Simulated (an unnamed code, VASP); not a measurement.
**InCo3SnS2: VASP beside the unnamed code**

One calculation is typed for both programs; each brings its own data sets. How far apart do they land? The two relaxations start from unlike cells of this crystal (the structure described is the unnamed code's start), so only their ends are compared.

Method: plane waves, with VASP 6.6.1 beside it; PBEsol, in the unnamed code.

## (1) The structure

It takes space group R-3m (No. 166, trigonal). Conventional cell: a = 5.311 Å, b = 5.311 Å, c = 13.662 Å, α = 90.00°, β = 90.00°, γ = 120.00°. Nearest to In lie 6 Co at 2.74 Å and 6 S at 3.16 Å. Co has 2 S at 2.16 Å nearest. Sn has 6 Co at 2.66 Å and 2 S at 3.03 Å nearest. Nearest to S lie 3 Co at 2.16 Å and 1 Sn at 3.03 Å and 3 In at 3.16 Å. Farther neighbours and most contacts between anions are not listed.

## (2) the unnamed code: relaxation of cell and atoms, PBEsol

The unnamed code runs on its default PAW (the set named soft_2) files.

The relaxed volume is the usual yardstick between codes: in a stiff, nearly cubic crystal its relative difference is about their pressure difference at one cell divided by the bulk modulus.

input.yaml reads:

```yaml
crystal:
  lattice:
    - [2.6552620592, 1.5330162646, 4.5540399644]
    - [-2.6552620592, 1.5330162646, 4.5540399644]
    - [0.0, -3.0660325293, 4.5540399644]
  atoms:
    - { symbol: In, position: [0.5, 0.5, 0.5] }
    - { symbol: Co, position: [0.0, 0.5, 0.5] }
    - { symbol: Co, position: [0.5, 0.5, 0.0] }
    - { symbol: Co, position: [0.5, 0.0, 0.5] }
    - { symbol: Sn, position: [0.0, 0.0, 0.0] }
    - { symbol: S, position: [0.221443, 0.221443, 0.221443] }
    - { symbol: S, position: [0.778557, 0.778557, 0.778557] }
kpoints:
  mp_grid: { grid: [9, 9, 9] }
hamiltonian:
  xc: pbesol
scf:
  occupations: { method: gaussian, width: 0.01 }
output:
  forces: true
  stress: true
  eigenvalues: true
  write_density: true
  write_potential: true
  elf: true
  volumetric_format: npy
relax:
  adjacent_minimum: "off"
  f_tol: 0.005
  max_steps: 60
  cell: { stress_tol: 0.03 }
```

Launch:

```sh
dft run input.yaml --threads 8 --pin off --max-ram 16384MiB --backend cpu --events-out ev --progress --plain --runs-dir out
```

Numbers of over 12 decimals in the logs are rounded to 6 here.

Output:

```text
Engine: dft, aarch64-unknown-linux-gnu
Pseudopotentials: kind: paw
Pseudopotential: In, paw, valence charge 13, recommended cutoff 420 eV (normal), In.paw
Pseudopotential: Co, paw, valence charge 17, recommended cutoff 420 eV (normal), Co.paw
Pseudopotential: Sn, paw, valence charge 14, recommended cutoff 420 eV (normal), Sn.paw
Pseudopotential: S, paw, valence charge 6, recommended cutoff 420 eV (normal), S.paw
Functional definition: PBEsol
  exchange = pbesol_x
  correlation = pbesol_c
Crystal: 7 atoms, lattice volume = 111.225 Å³
Basis set: ecut = 420 eV, 2169 PW (Γ), exchange–correlation on 80×80×80 points (8 copies of the dense FFT grid, shifted against one another)
Bands: 54, of which v1, the nominal top of the filled ones, is band 45 counted from 1 (44 counted from 0)
Symmetry: 12 space group operations
Space group: R-3m (ITA 166), of the structure as read, at distance tolerance 4.8e-5 Å
k-points: 85 of 729
Non-local potential: In, projectors of the file, l = 0: 2, l = 1: 2, l = 2: 2, l = 3: 2
Non-local potential: Co, projectors of the file, l = 0: 3, l = 1: 2, l = 2: 3, l = 3: 1
Non-local potential: Sn, projectors of the file, l = 0: 2, l = 1: 2, l = 2: 2, l = 3: 2
Non-local potential: S, projectors of the file, l = 0: 2, l = 1: 2, l = 2: 2
PAW form: soft (Blöchl's): semilocal exchange-correlation on the pseudo side does not see the compensation charge
PAW frozen core: In, regenerated for the run's functional, and the local potential with it (the file was generated under x = pbe(κ = 0.804, μ = 0.219515), c = pbe(β = 0.066725))
PAW frozen core: Co, regenerated for the run's functional, and the local potential with it (the file was generated under x = pbe(κ = 0.804, μ = 0.219515), c = pbe(β = 0.066725))
PAW frozen core: Sn, regenerated for the run's functional, and the local potential with it (the file was generated under x = pbe(κ = 0.804, μ = 0.219515), c = pbe(β = 0.066725))
PAW frozen core: S, regenerated for the run's functional, and the local potential with it (the file was generated under x = pbe(κ = 0.804, μ = 0.219515), c = pbe(β = 0.066725))
PAW one-centre angular grid: In, 590 points (default); XC on 64 Gauss nodes
PAW one-centre angular grid: Co, 590 points (default); XC on 64 Gauss nodes
PAW one-centre angular grid: Sn, 590 points (default); XC on 64 Gauss nodes
PAW one-centre angular grid: S, 110 points (default); XC on 64 Gauss nodes
Initial density: superposition of atomic densities (neutral atoms: chi_scale 0, normalization atom), corrected by the library's trained network
Initial wavefunctions: pseudopotential atomic-orbital guess
Functional: x = pbesol(κ = 0.804, μ = 0.123457), c = pbesol(β = 0.046)
SCF iter   1: F=—  HF=-28527.050235 eV  |F-HF|=—  |Δ(HF+E_count)|=         —  Δρ=2.28e-2  dr2=3.63e-1  ethr=1.77e-3  ⟨swp⟩=6.4  Hψ=17516  notcnv=0
preconditioner: auto → Resta (q_TF=auto, 2.634 Å⁻¹)  ε∞=7.8  [insulator: Δε(μ)=0.288 eV  Ē_g=10.942 eV  σ=0.010 eV  W_gap=1.00  n_scr=26 (ndim 8)  ℏωp=28.6 eV  f_vac=0.000  D(μ)=0.00/eV (n_scr^D=0)  ε∞_Penn≈7.8]
SCF iter   2: F=—  HF=-28527.005198 eV  |F-HF|=—  |Δ(HF+E_count)|=   4.50e-2  Δρ=6.37e-3  dr2=3.61e-2  ethr=4.04e-4  ⟨swp⟩=2.0  Hψ=5871  notcnv=0  defer=247
SCF iter   3: F=—  HF=-28527.000458 eV  |F-HF|=—  |Δ(HF+E_count)|=   4.74e-3  Δρ=1.25e-3  dr2=2.42e-3  ethr=4.01e-5  ⟨swp⟩=2.1  Hψ=5506  notcnv=0  defer=249
SCF iter   4: F=—  HF=-28526.999954 eV  |F-HF|=—  |Δ(HF+E_count)|=   5.04e-4  Δρ=2.97e-4  dr2=9.65e-5  ethr=2.69e-6  ⟨swp⟩=2.0  Hψ=6463  notcnv=0  defer=249
SCF iter   5: F=—  HF=-28526.999951 eV  |F-HF|=—  |Δ(HF+E_count)|=   3.66e-6  Δρ=1.18e-4  dr2=1.08e-5  ethr=1.07e-7  ⟨swp⟩=2.5  Hψ=7263  notcnv=0  defer=249
SCF iter   6: F=—  HF=-28526.999946 eV  |F-HF|=—  |Δ(HF+E_count)|=   4.61e-6  Δρ=2.69e-5  dr2=7.24e-7  ethr=1.20e-8  ⟨swp⟩=2.0  Hψ=7134  notcnv=0  defer=249
SCF iter   7: F=-28526.999946 eV  HF=-28526.999946 eV  |F-HF|=4.37e-8  |Δ(HF+E_count)|=   1.01e-7  Δρ=1.11e-5  dr2=7.56e-8  ethr=1.11e-10  ⟨swp⟩=14.1  Hψ=33881  notcnv=0
SCF 1 converged in 7 iterations: F = -28526.999946 eV  dr2 = 7.56e-8
  greatest PAW one-centre occupation: 1.001 electrons in one spin orbital (limit 2), on the Co atom at site 1 (counted from 0), in its partial waves of l = 1
relax step   1: F+E_penalty+E_count = -28526.99994605 eV  Δ(F+E_penalty+E_count) = +0.000e0 eV  max|allowed force component| = 4.115e-1 eV/Å  Δτ_max = 0.0000 Å  P = -6.503 GPa  Ω = 111.225 Å³  (7 SCF iters, dr2 threshold 1.00e-7 eV, accepted)
[...]
relax step   5: F+E_penalty+E_count = -28527.12443178 eV  Δ(F+E_penalty+E_count) = -4.008e-5 eV  max|allowed force component| = 4.309e-4 eV/Å  Δτ_max = 0.0004 Å  P = +0.001 GPa  Ω = 105.226 Å³  energy of the carried Pulay correction = +3.161e-3 eV  (6 SCF iters, dr2 threshold 1.28e-8 eV, accepted)
[...]
relax step   6: F+E_penalty+E_count = -28527.12166026 eV  Δ(F+E_penalty+E_count) = +2.772e-3 eV  max|allowed force component| = 6.463e-4 eV/Å  Δτ_max = 0.0000 Å  P = -0.013 GPa  Ω = 105.226 Å³  stress off target by 2.30e-2 GPa  SCF on the basis re-selected at this cell (its energy is not comparable with the rows above)  (7 SCF iters)
basis re-selected at this cell: Δ(F+E_penalty+E_count) = +2.772e-3 eV, ΔP = -0.014 GPa vs the last step (what re-selecting the basis moved, of the pressure what is left beyond the Pulay correction that the steps carried, after the strain that the cell walked since its last selection, with what the two solves' SCF thresholds leave and, on support functions, any second-order correction that the steps lacked; it is no measure of the basis error at this ecutwfc). The dense FFT grid was sized anew with the basis: this SCF ran on 36×36×36 points, the steps before it on 40×40×40, so part of this shift can come from that change (see relax.cell in the input reference). [rest of the remark cut]
SCF converged after 7 iterations
Free energy (F): -28527.121660 eV
Harris-Foulkes:  -28527.121660 eV  (|F-HF|=1.46e-11)
Internal energy: -28527.121660 eV  (E = F + TS)
E sigma→0 (E₀):  -28527.121660 eV
Fermi energy:    14.088491 eV
--- Per-component energies (eV) ---
  E_band       = -888.148376
  E_kinetic    = 2021.533348
  E_local      = -13773.648919  (includes V_loc(G=0)·N_el)
  E_nonlocal   = 1772.973264
  E_hartree    = 6113.811379
  E_xc         = -1263.037638
  E_vxc        = -991.838079  (∫ρ·V_xc dr)
  E_paw        = -13774.480148  (= ΣΔE_a)
  E_vpaw       = -2144.791128  (= ΣTr[D̂ρ^β])
  E_aug_tail   = 0.000243  (compensation charges beyond the density's cutoff)
  E_ewald      = -9625.483088
  E_core_change = 1.209899  (= ΣΔE_core)
  E_smearing   = -0.000000  (= −TS)
  E_closure    = -0.000000  (closes the sum)
  Σ components = -28527.121660   (vs F -28527.121660, Δ=0.00e0)
--- Forces (eV/Å), atoms counted from 1 ---
  atom   1  In     0.00000000     0.00000000    -0.00000000
  atom   2  Co    -0.00000000     0.00000000    -0.00000000
  atom   3  Co     0.00000000    -0.00000000    -0.00000000
  atom   4  Co    -0.00000000    -0.00000000     0.00000000
  atom   5  Sn     0.00000000     0.00000000    -0.00000000
  atom   6  S      0.00000000     0.00000000    -0.00064633
  atom   7  S     -0.00000000    -0.00000000     0.00064633
  max |Σ_I F_I| component: 2.31e-17 eV/Å
--- Stress (GPa, compression-positive) ---
       -0.023007      -0.000000      -0.000000
       -0.000000      -0.023007      -0.000000
       -0.000000      -0.000000       0.006675
  P = ⅓ Tr σ = -0.0131 GPa (-0.131 kbar)
--- Band table (eV; the first three rows and the last of 85) ---
  k-point 0: bands = [... 41 lower, 12.9292, 13.3292, 13.4536, 13.4536, 14.2274, 14.4485, 14.4485, 14.7846, ... 5 higher]
  k-point 1: bands = [... 41 lower, 13.0469, 13.3243, 13.4862, 13.4947, 14.2650, 14.4926, 14.5210, 15.0946, ... 5 higher]
  k-point 2: bands = [... 41 lower, 13.2242, 13.2993, 13.5124, 13.6164, 14.4133, 14.5042, 14.7768, 15.7897, ... 5 higher]
  k-point 84: bands = [... 41 lower, 13.2742, 13.2999, 13.7167, 13.7859, 14.4206, 14.8693, 14.8728, 16.3924, ... 5 higher]
--- Relaxed structure (5 steps of the walk, 5 accepted, 1 SCFs on fresh bases) ---
  F+E_penalty+E_count = -28527.12166026 eV   max|allowed force component| = 6.463e-4 eV/Å   (the final SCF, on the basis selected at the relaxed cell)
  cell:  # Å, volume = 105.2264 Å³
    - [2.608860, 1.506226, 4.463059]
    - [-2.608860, 1.506226, 4.463059]
    - [0, -3.012452, 4.463059]
  atoms:
    - { symbol: In, position: [0.5, 0.5, 0.500000] }
    - { symbol: Co, position: [5.551115123125783e-17, 0.5, 0.500000] }
    - { symbol: Co, position: [0.5, 0.5, 0.0] }
    - { symbol: Co, position: [0.5, 5.551115123125783e-17, 0.500000] }
    - { symbol: Sn, position: [2.176683923407379e-19, 2.176683923407379e-19, 2.176683923371879e-19] }
    - { symbol: S, position: [0.220193, 0.220193, 0.220193] }
    - { symbol: S, position: [0.779807, 0.779807, 0.779807] }
```

The job ended after 28 s (8 threads of Arm Neoverse V2, shared host; peak memory 0.92 GiB).

The column dr2 measures how far the density is from self-consistency, as an energy; F and HF (Harris–Foulkes) agree once it is small.

[end of part 1 of 2]

[Lines on the potential files, build, host, timing and source positions are cut from VASP's logs without a mark.]

[Logs are printed without paths, hosts, clocks, repeated set-up lines and the standing remarks that a program may print on its own settings, such as how far it seeks lower states.]

[Hosts, paths, dates, database ids (printed as entryN), source tags and the programs' standing remarks are cut or masked in the printed files.]

[VASP runs that did not converge can be left out without a line of their own.]
